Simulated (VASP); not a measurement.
# Li (Im-3m) in VASP: further runs

The runs below take Li through single point, with LDA.

Everything below comes from runs of VASP 6.6.1. Logs are shortened: lines on timing, memory, paths and dates and some standing lists are left out, and cuts for length are marked.

## Step 1: The cell of the first run

Symmetry: Im-3m, No. 229, cubic system. Conventional cell: a = 3.512 Å, b = 3.512 Å, c = 3.512 Å, α = 90.00°, β = 90.00°, γ = 90.00°. Around Li (site symmetry m-3m) lie 8 Li at 3.04 Å.

## Step 2: Single point, LDA (volume scaled by 1.01)

The input, INCAR:

```
PREC     = Accurate       # precision mode
ENCUT    = 520            # plane-wave cutoff, eV
EDIFF    = 1E-7           # SCF threshold, eV
ISMEAR   = -1             # smearing method
SIGMA    = 0.05           # smearing width, eV
LREAL    = False          # projectors in reciprocal space
LASPH    = True           # aspherical terms in the spheres
NELM     = 80             # most SCF steps
ALGO     = Normal         # electronic algorithm
ISIF     = 2              # what is computed and relaxed
LWAVE    = False          # write WAVECAR
LCHARG   = False          # write CHGCAR
NBANDS   = 8              # bands
```

The input, KPOINTS:

```
Automatic mesh
0
Gamma
  13 13 13
```

The input, POSCAR:

```
Li
1.0
   -1.7558139962      1.7558139962      1.7558139962
    1.7558139962     -1.7558139962      1.7558139962
    1.7558139962      1.7558139962     -1.7558139962
Li
1
Direct
    0.0000000000      0.0000000000      0.0000000000
```

Potentials or basis: VASP PAW LDA potentials, release 64 (Li_sv).

Started as:

```
$ cat potpaw_LDA.64/Li_sv/POTCAR > POTCAR
$ mpirun -np 1 vasp_std > vasp.out
```

OUTCAR:

```text
PREC = Accurate
   ENCUT = 520
   EDIFF = 1E-7
   ISMEAR = -1
   LREAL = False
   LASPH = True
   NELM = 80
   ISIF = 2

 ion  position               nearest neighbor table
   1  0.000  0.000  0.000-

  LATTYP: Found a body centered cubic cell.
 ALAT       =     3.5116279924

  Lattice vectors:

 A1 = (  -1.7558139962,   1.7558139962,   1.7558139962)
 A2 = (   1.7558139962,  -1.7558139962,   1.7558139962)
 A3 = (   1.7558139962,   1.7558139962,  -1.7558139962)

Analysis of symmetry for initial positions (statically):
=====================================================================
 Subroutine PRICEL returns:
 Original cell was already a primitive cell.

 Routine SETGRP: Setting up the symmetry group for a
 body centered cubic supercell.

 Subroutine GETGRP returns: Found 48 space group operations
 (whereof 48 operations were pure point group operations)
 out of a pool of 48 trial point group operations.

The static configuration has the point symmetry O_h .

Analysis of symmetry for dynamics (positions and initial velocities):
=====================================================================
 Subroutine PRICEL returns:
 Original cell was already a primitive cell.

 Routine SETGRP: Setting up the symmetry group for a
 body centered cubic supercell.

 Subroutine GETGRP returns: Found 48 space group operations
 (whereof 48 operations were pure point group operations)
 out of a pool of 48 trial point group operations.

The dynamic configuration has the point symmetry O_h .

 Subroutine INISYM returns: Found 48 space group operations
 (whereof 48 operations are pure point group operations),
 and found     1 'primitive' translations

----------------------------------------------------------------------------------------

                                     Primitive cell

  volume of cell :      21.6519

  direct lattice vectors                    reciprocal lattice vectors
    -1.755813996  1.755813996  1.755813996     0.000000000  0.284768205  0.284768205
     1.755813996 -1.755813996  1.755813996     0.284768205  0.000000000  0.284768205
     1.755813996  1.755813996 -1.755813996     0.284768205  0.284768205  0.000000000

  length of vectors
     3.041159050  3.041159050  3.041159050     0.402723058  0.402723058  0.402723058

[... 77 lines left out ...]
   NELM   =     80;   NELMIN=  2; NELMDL= -5     # of ELM steps
   EDIFF  = 0.1E-06   stopping-criterion for ELM
   LREAL  =      F    real-space projection
   EDIFFG = 0.1E-05   stopping-criterion for IOM
   NSW    =      0    number of steps for IOM
   IBRION =     -1    ionic relax: 0-MD 1-quasi-New 2-CG
   NFREE  =      0    steps in history (QN), initial steepest desc. (CG)
   ISIF   =      2    stress and relaxation
   ISYM   =      2    0-nonsym 1-usesym 2-fastsym
   POTIM  = 0.5000    time-step for ionic-motion
   TEBEG  =    0.0;   TEEND  =   0.0 temperature during run
   PSTRESS=    0.0 pullay stress
   NELECT =       3.0000    total number of electrons
   NUPDOWN=      -1.0000    fix difference up-down
   EMIN   =  10.00;   EMAX   =-10.00  energy-range for DOS
   EFERMI =   0.00;   METHOD = LEGACY
   ISMEAR =    -1;   SIGMA  =   0.05  broadening in eV -4-tet -1-fermi 0-gaus
   EFERMI_NEDOS =   21; number of points for ismear=-14 and -15
   IALGO  =     38    algorithm
   IMIX   =      4    mixing-type and parameters
     AMIX     =   0.40;   BMIX     =  1.00
     AMIX_MAG =   1.60;   BMIX_MAG =  1.00
  volume/ion in A,a.u.               =      21.65       146.11
  Fermi-wavevector in a.u.,A,eV,Ry     =   0.847130  1.600844  9.763939  0.717629
  Thomas-Fermi vector in A             =   1.962587
   LORBIT       =      0    0 simple, 1 ext, 2 COOP (PROOUT), +10 PAW based schemes
   GGA     = CA    functional components
   LHFCALC =     F    Hartree Fock is set to
   AEXX    =    0.0000 exact exchange contribution
   IVDW    =     0    specifies the selected vdW correction
   LEPSILON=     F    determine dielectric tensor
   LRPA    =     F    only Hartree local field effects (RPA)
 non-spin polarized calculation
  energy-cutoff  :      520.00
  volume of cell :       21.65
 maximum number of plane-waves:       603
   NGX = 11   NGY = 11   NGZ = 11

 number of electron       2.9999992 magnetization

 Free energy of the ion-electron system (eV)
  ---------------------------------------------------
  ext. energy  EPLUGINS =         0.00000000
  ---------------------------------------------------
  free energy    TOTEN  =        -2.03327833 eV

  energy without entropy =       -2.02944122  energy(sigma->0) =       -2.03135977

 E-fermi :   0.4793     XC(G=0):  -6.9798

 val. band max:        0.4495013622   @ k =  -0.3846   0.4615   0.0769
 cond. band min:       0.4997656831   @ k =   0.4615   0.0000   0.0000
 fundamental gap:      0.0502643209
 Fermi energy:         0.4792759237

 k-point     1 :       0.0000    0.0000    0.0000
  band No.  band energies     occupation
      1     -45.3272      2.00000
      2      -2.9914      2.00000
      3      14.0995      0.00000
      4      14.0995      0.00000
      5      14.0995      0.00000
      6      18.9794      0.00000
      7      18.9794      0.00000
      8      18.9794      0.00000
[... 243 lines left out ...]
 k-point    24 :       0.2308    0.0769    0.0769
  band No.  band energies     occupation
      1     -45.3151      2.00000
      2      -1.0590      2.00000
      3       7.1346      0.00000
      4       9.9500      0.00000
      5      10.2859      0.00000
      6      16.8888      0.00000
      7      17.4604      0.00000
      8      20.5023      0.00000

 [... further k-points ...]

------------------------ aborting loop because EDIFF is reached ----------------------------------------

  FORCE on cell =-STRESS in cart. coord.  units (eV):
  Direction    XX          YY          ZZ          XY          YZ          ZX
  --------------------------------------------------------------------------------------
  -------------------------------------------------------------------------------------
  Total       -0.2275092     -0.2275092     -0.2275092     -0.0000000     -0.0000000      0.0000000
  in kB      -16.8350379    -16.8350379    -16.8350379     -0.0000000     -0.0000000      0.0000000
  external PRESSURE =     -16.8350379 kB  Pullay stress =       0.0000000 kB

 VOLUME and BASIS-vectors are now :
 -----------------------------------------------------------------------------
  energy-cutoff  :      520.00
  volume of cell :       21.65
      direct lattice vectors                 reciprocal lattice vectors
    -1.755813996  1.755813996  1.755813996     0.000000000  0.284768205  0.284768205
     1.755813996 -1.755813996  1.755813996     0.284768205  0.000000000  0.284768205
     1.755813996  1.755813996 -1.755813996     0.284768205  0.284768205  0.000000000

 POSITION                                       TOTAL-FORCE (eV/Angst)
 -----------------------------------------------------------------------------------
      0.00000      0.00000      0.00000         0.000000      0.000000     -0.000000
 -----------------------------------------------------------------------------------
    total drift:                                0.000000      0.000000     -0.000000

  FREE ENERGIE OF THE ION-ELECTRON SYSTEM (eV)
  ---------------------------------------------------
  free  energy   TOTEN  =        -2.0332783268 eV

  energy  without entropy=       -2.0294412172  energy(sigma->0) =       -2.03135977
```

Run time: 14 s. Hardware: 1 thread of Intel Xeon 6975P-C, shared host; peak memory 0.12 GiB.

Results:

| Quantity | Value |
| --- | --- |
| Free energy | -2.0333 eV |
| Band gap on the k mesh | none (metal or under the smearing width) |

Levels at points of the mesh, in eV from the Fermi level:
| k point | band 1 | band 2 | band 3 | band 4 |
| --- | --- | --- | --- | --- |
| (0.00, 0.00, 0.00) | -45.81 | -3.47 | 13.62 | 13.62 |

Caveat: the cutoff is under 1.25 times the usual one of these potentials, so pressure, stress and relaxed cells hold a basis-set (Pulay) error.

## Step 3: Single point, LDA (volume scaled by 1.02)

The input, INCAR:

```
ALGO     = Normal         # electronic algorithm
EDIFF    = 1E-6           # SCF threshold, eV
ENCUT    = 520            # plane-wave cutoff, eV
GGA      = CA             # functional
ISIF     = 2              # what is computed and relaxed
ISMEAR   = -1             # smearing method
LASPH    = T              # aspherical terms in the spheres
LCHARG   = F              # write CHGCAR
LREAL    = F              # projectors in reciprocal space
LWAVE    = F              # write WAVECAR
NBANDS   = 8              # bands
NELM     = 80             # most SCF steps
PREC     = Accurate       # precision mode
SIGMA    = 0.05           # smearing width, eV
```

The input, KPOINTS:

```
k-points
0
Gamma
  13 13 13
```

The input, POSCAR:

```
Li
1.0
   -1.7615897417      1.7615897417      1.7615897417
    1.7615897417     -1.7615897417      1.7615897417
    1.7615897417      1.7615897417     -1.7615897417
Li
1
Direct
    0.0000000000      0.0000000000      0.0000000000
```

Potentials or basis: VASP PAW LDA potentials, release 64 (Li_sv).

Started as:

```
$ cat potpaw_LDA.64/Li_sv/POTCAR > POTCAR
$ mpirun -np 1 vasp_std > vasp.out
```

Wall time 11 s (1 thread of Intel Xeon 6975P-C, shared host); peak memory 0.12 GiB.

The run converged. Its results:

```yaml
Free_energy: -2.0311 eV
Band_gap_on_the_k_mesh: none (metal or under the smearing width)
```

Levels at points of the mesh, in eV from the Fermi level:
```
           k point  band 1  band 2  band 3  band 4  band 5  band 6
(0.00, 0.00, 0.00)  -45.82   -3.46   13.52   13.52   13.52   18.38
```

Caveat: the cutoff is under 1.25 times the usual one of these potentials, so pressure, stress and relaxed cells hold a basis-set (Pulay) error.

## Step 4: Single point, LDA (volume scaled by 1.06)

The input, INCAR:

```
SYSTEM = Li
PREC     = Accurate       ! precision mode
ENCUT    = 520            ! plane-wave cutoff, eV
EDIFF    = 1E-7           ! SCF threshold, eV
ISMEAR   = -1             ! smearing method
SIGMA    = 0.05           ! smearing width, eV
LREAL    = .FALSE.        ! projectors in reciprocal space
LASPH    = .TRUE.         ! aspherical terms in the spheres
NELM     = 80             ! most SCF steps
ALGO     = Normal         ! electronic algorithm
ISIF     = 2              ! what is computed and relaxed
LWAVE    = .FALSE.        ! write WAVECAR
LCHARG   = .FALSE.        ! write CHGCAR
NBANDS   = 8              ! bands
```

The input, KPOINTS:

```
Automatic mesh
0
G
  13 13 13
  0 0 0
```

The input, POSCAR:

```
Li
1.0
   -1.7843224392      1.7843224392      1.7843224392
    1.7843224392     -1.7843224392      1.7843224392
    1.7843224392      1.7843224392     -1.7843224392
Li
1
Direct
    0.0000000000      0.0000000000      0.0000000000
```

Potentials or basis: VASP PAW LDA potentials, release 64 (Li_sv).

Started as:

```
$ cat potpaw_LDA.64/Li_sv/POTCAR > POTCAR
$ mpirun -np 1 vasp_std > vasp.out
```

OUTCAR:

```text
SYSTEM = Li
   PREC = Accurate
   ENCUT = 520
   EDIFF = 1E-7
   ISMEAR = -1
   LREAL = .FALSE.
   LASPH = .TRUE.
   NELM = 80
   ISIF = 2

 ion  position               nearest neighbor table
   1  0.000  0.000  0.000-

  LATTYP: Found a body centered cubic cell.
 ALAT       =     3.5686448784

  Lattice vectors:

 A1 = (  -1.7843224392,   1.7843224392,   1.7843224392)
 A2 = (   1.7843224392,  -1.7843224392,   1.7843224392)
 A3 = (   1.7843224392,   1.7843224392,  -1.7843224392)

Analysis of symmetry for initial positions (statically):
=====================================================================
 Subroutine PRICEL returns:
 Original cell was already a primitive cell.

 Routine SETGRP: Setting up the symmetry group for a
 body centered cubic supercell.

 Subroutine GETGRP returns: Found 48 space group operations
 (whereof 48 operations were pure point group operations)
 out of a pool of 48 trial point group operations.

The static configuration has the point symmetry O_h .

Analysis of symmetry for dynamics (positions and initial velocities):
=====================================================================
 Subroutine PRICEL returns:
 Original cell was already a primitive cell.

 Routine SETGRP: Setting up the symmetry group for a
 body centered cubic supercell.

 Subroutine GETGRP returns: Found 48 space group operations
 (whereof 48 operations were pure point group operations)
 out of a pool of 48 trial point group operations.

The dynamic configuration has the point symmetry O_h .

 Subroutine INISYM returns: Found 48 space group operations
 (whereof 48 operations are pure point group operations),
 and found     1 'primitive' translations

----------------------------------------------------------------------------------------

                                     Primitive cell

[... 108 lines left out ...]
     AMIX_MAG =   1.60;   BMIX_MAG =  1.00
  volume/ion in A,a.u.               =      22.72       153.35
  Fermi-wavevector in a.u.,A,eV,Ry     =   0.833595  1.575267  9.454431  0.694881
  Thomas-Fermi vector in A             =   1.946846
   LORBIT       =      0    0 simple, 1 ext, 2 COOP (PROOUT), +10 PAW based schemes
   GGA     = CA    functional components
   LHFCALC =     F    Hartree Fock is set to
   AEXX    =    0.0000 exact exchange contribution
   IVDW    =     0    specifies the selected vdW correction
   LEPSILON=     F    determine dielectric tensor
   LRPA    =     F    only Hartree local field effects (RPA)
 non-spin polarized calculation
  energy-cutoff  :      520.00
  volume of cell :       22.72
 maximum number of plane-waves:       627
   NGX = 11   NGY = 11   NGZ = 11

 number of electron       3.0000003 magnetization

 Free energy of the ion-electron system (eV)
  ---------------------------------------------------
  ext. energy  EPLUGINS =         0.00000000
  ---------------------------------------------------
  free energy    TOTEN  =        -2.02127542 eV

  energy without entropy =       -2.01733759  energy(sigma->0) =       -2.01930651

 E-fermi :   0.3533     XC(G=0):  -6.8621

 val. band max:        0.3254399342   @ k =  -0.3846   0.4615   0.0769
 cond. band min:       0.3848000284   @ k =   0.4615   0.0000   0.0000
 fundamental gap:      0.0593600942
 Fermi energy:         0.3532634200

 k-point     1 :       0.0000    0.0000    0.0000
  band No.  band energies     occupation
      1     -45.5384      2.00000
      2      -3.0545      2.00000
      3      13.5068      0.00000
      4      13.5068      0.00000
      5      13.5068      0.00000
      6      18.2871      0.00000
      7      18.2871      0.00000
      8      18.2871      0.00000
[... 243 lines left out ...]
 k-point    24 :       0.2308    0.0769    0.0769
  band No.  band energies     occupation
      1     -45.5285      2.00000
      2      -1.1573      2.00000
      3       6.7905      0.00000
      4       9.5318      0.00000
      5       9.8040      0.00000
      6      16.2420      0.00000
      7      16.7743      0.00000
      8      19.7623      0.00000

 [... further k-points ...]

------------------------ aborting loop because EDIFF is reached ----------------------------------------

  FORCE on cell =-STRESS in cart. coord.  units (eV):
  Direction    XX          YY          ZZ          XY          YZ          ZX
  --------------------------------------------------------------------------------------
  -------------------------------------------------------------------------------------
  Total       -0.2971609     -0.2971609     -0.2971609      0.0000000     -0.0000000      0.0000000
  in kB      -20.9518468    -20.9518468    -20.9518468      0.0000000     -0.0000000      0.0000000
  external PRESSURE =     -20.9518468 kB  Pullay stress =       0.0000000 kB

 VOLUME and BASIS-vectors are now :
 -----------------------------------------------------------------------------
  energy-cutoff  :      520.00
  volume of cell :       22.72
      direct lattice vectors                 reciprocal lattice vectors
    -1.784322439  1.784322439  1.784322439     0.000000000  0.280218412  0.280218412
     1.784322439 -1.784322439  1.784322439     0.280218412  0.000000000  0.280218412
     1.784322439  1.784322439 -1.784322439     0.280218412  0.280218412  0.000000000

 POSITION                                       TOTAL-FORCE (eV/Angst)
 -----------------------------------------------------------------------------------
      0.00000      0.00000      0.00000        -0.000000     -0.000000      0.000000
 -----------------------------------------------------------------------------------
    total drift:                               -0.000000      0.000000     -0.000000

  FREE ENERGIE OF THE ION-ELECTRON SYSTEM (eV)
  ---------------------------------------------------
  free  energy   TOTEN  =        -2.0212754201 eV

  energy  without entropy=       -2.0173375900  energy(sigma->0) =       -2.01930651
```

OSZICAR:

```text
N       E                     dE             d eps       ncg     rms          rms(c)
DAV:   1    -0.250895911043E+00   -0.25090E+00   -0.69708E+02  1352   0.258E+02
DAV:   2    -0.200194374498E+01   -0.17510E+01   -0.16931E+01  2008   0.330E+01
DAV:   3    -0.202255681479E+01   -0.20613E-01   -0.20600E-01  1472   0.299E+00
DAV:   4    -0.202294881448E+01   -0.39200E-03   -0.39199E-03  2072   0.337E-01
DAV:   5    -0.202295193829E+01   -0.31238E-05   -0.31238E-05  1512   0.155E-02    0.289E-01
DAV:   6    -0.202183230049E+01    0.11196E-02   -0.34770E-04  2312   0.769E-02    0.162E-01
DAV:   7    -0.202127343682E+01    0.55886E-03   -0.73737E-04  2312   0.118E-01    0.248E-02
DAV:   8    -0.202127525782E+01   -0.18210E-05   -0.11189E-05  1528   0.269E-02    0.115E-03
DAV:   9    -0.202127539932E+01   -0.14150E-06   -0.22134E-07  1968   0.375E-03    0.417E-04
DAV:  10    -0.202127542015E+01   -0.20828E-07   -0.38541E-08   856   0.111E-03
   1 F= -.20212754E+01 E0= -.20193065E+01  d E =-.393783E-02
```

stdout:

```text
POSCAR found type information on POSCAR Li
 POSCAR found :  1 types and       1 ions
 scaLAPACK will be used
 LDA part: xc-table for (Slater(with rela. corr.)+CA(PZ))
 , standard interpolation
 POSCAR, INCAR and KPOINTS ok, starting setup
 FFT: planning ... GRIDC
 FFT: planning ... GRID_SOFT
 FFT: planning ... GRID
 WAVECAR not read
 entering main loop
```

It took 14 s on 1 thread of Intel Xeon 6975P-C, shared host; peak memory 0.12 GiB.

What came out:

```yaml
Free_energy: -2.0213 eV
Band_gap_on_the_k_mesh: none (metal or under the smearing width)
```

Levels at points of the mesh, in eV from the Fermi level:
| k point | band 1 | band 2 | band 3 | band 4 | band 5 |
| --- | --- | --- | --- | --- | --- |
| (0.00, 0.00, 0.00) | -45.89 | -3.41 | 13.15 | 13.15 | 13.15 |

Caveat: the cutoff is under 1.25 times the usual one of these potentials, so pressure, stress and relaxed cells hold a basis-set (Pulay) error.

## Step 5: Overview

```csv
cell,gap on the mesh (eV)
volume scaled by 1.01,none
volume scaled by 1.02,none
volume scaled by 1.06,none
```

Alike in all rows: task single point; level LDA; potentials or basis VASP PAW LDA potentials, release 64 (Li_sv); no spin polarisation; k mesh 13 × 13 × 13; cutoff (eV) 520; smearing fermi-dirac 0.05 eV.

Caveats: the cutoff is under 1.25 times the usual one of these potentials, so pressure, stress and relaxed cells hold a basis-set (Pulay) error.

Total energies depend on the potentials used, so only differences within one code and one set of settings carry meaning.
